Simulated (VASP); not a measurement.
Input of a VASP 6.6.1 run:

File INCAR:

```
ALGO     = Normal         # electronic algorithm
EDIFF    = 1E-7           # SCF threshold, eV
ENCUT    = 520            # plane-wave cutoff, eV
GGA      = PE             # functional
ISIF     = 2              # what is computed and relaxed
ISMEAR   = -1             # smearing method
LASPH    = True           # aspherical terms in the spheres
LCHARG   = False          # write CHGCAR
LREAL    = False          # projectors in reciprocal space
LWAVE    = False          # write WAVECAR
NBANDS   = 28             # bands
NELM     = 80             # most SCF steps
PREC     = Accurate       # precision mode
SIGMA    = 0.05           # smearing width, eV
```

File KPOINTS:

```
k-points
0
Gamma
  5 5 5
```

The input POSCAR:

```
Sr3SbP
1.0
    5.7400000000      0.0000000000      0.0000000000
    0.0000000000      5.7400000000      0.0000000000
    0.0000000000      0.0000000000      5.7400000000
Sb Sr P
1 3 1
Direct
   -0.0136220000      0.0006410000     -0.0010190000
    0.4985700000      0.5089840000     -0.0015010000
    0.4918070000      0.0016650000      0.4925700000
   -0.0012060000      0.5042870000      0.5042120000
    0.4957110000      0.4938480000      0.4979070000
```

Potentials or basis: VASP PAW PBE potentials, release 64 (Sb, Sr_sv, P).

Launch:

```sh
$ cat potpaw_PBE.64/Sb/POTCAR potpaw_PBE.64/Sr_sv/POTCAR potpaw_PBE.64/P/POTCAR > POTCAR
$ mpirun -np 1 vasp_std > vasp.out
```

**Question.** Predict the largest force.

**Answer.** 0.289 eV/Å.

**Question.** What does it give for the band gap on the k mesh?

**Answer.** 0.33 eV, direct.

**Question.** Estimate the pressure.

**Answer.** 0.0 GPa.

Stress tensor (GPa, compression positive):
```
-0.02  0.01 -0.01
 0.01  0.05  0.01
-0.01  0.01 -0.04
```

Caveat: spin-orbit coupling is left out, which moves the levels of the heavy elements.

Time and hardware: the PBE single point behind this (5 atoms in its input) took 6.6 min on one MPI rank of Intel Xeon Platinum 8375C (Ice Lake). The host was shared with other jobs, which can slow a run.
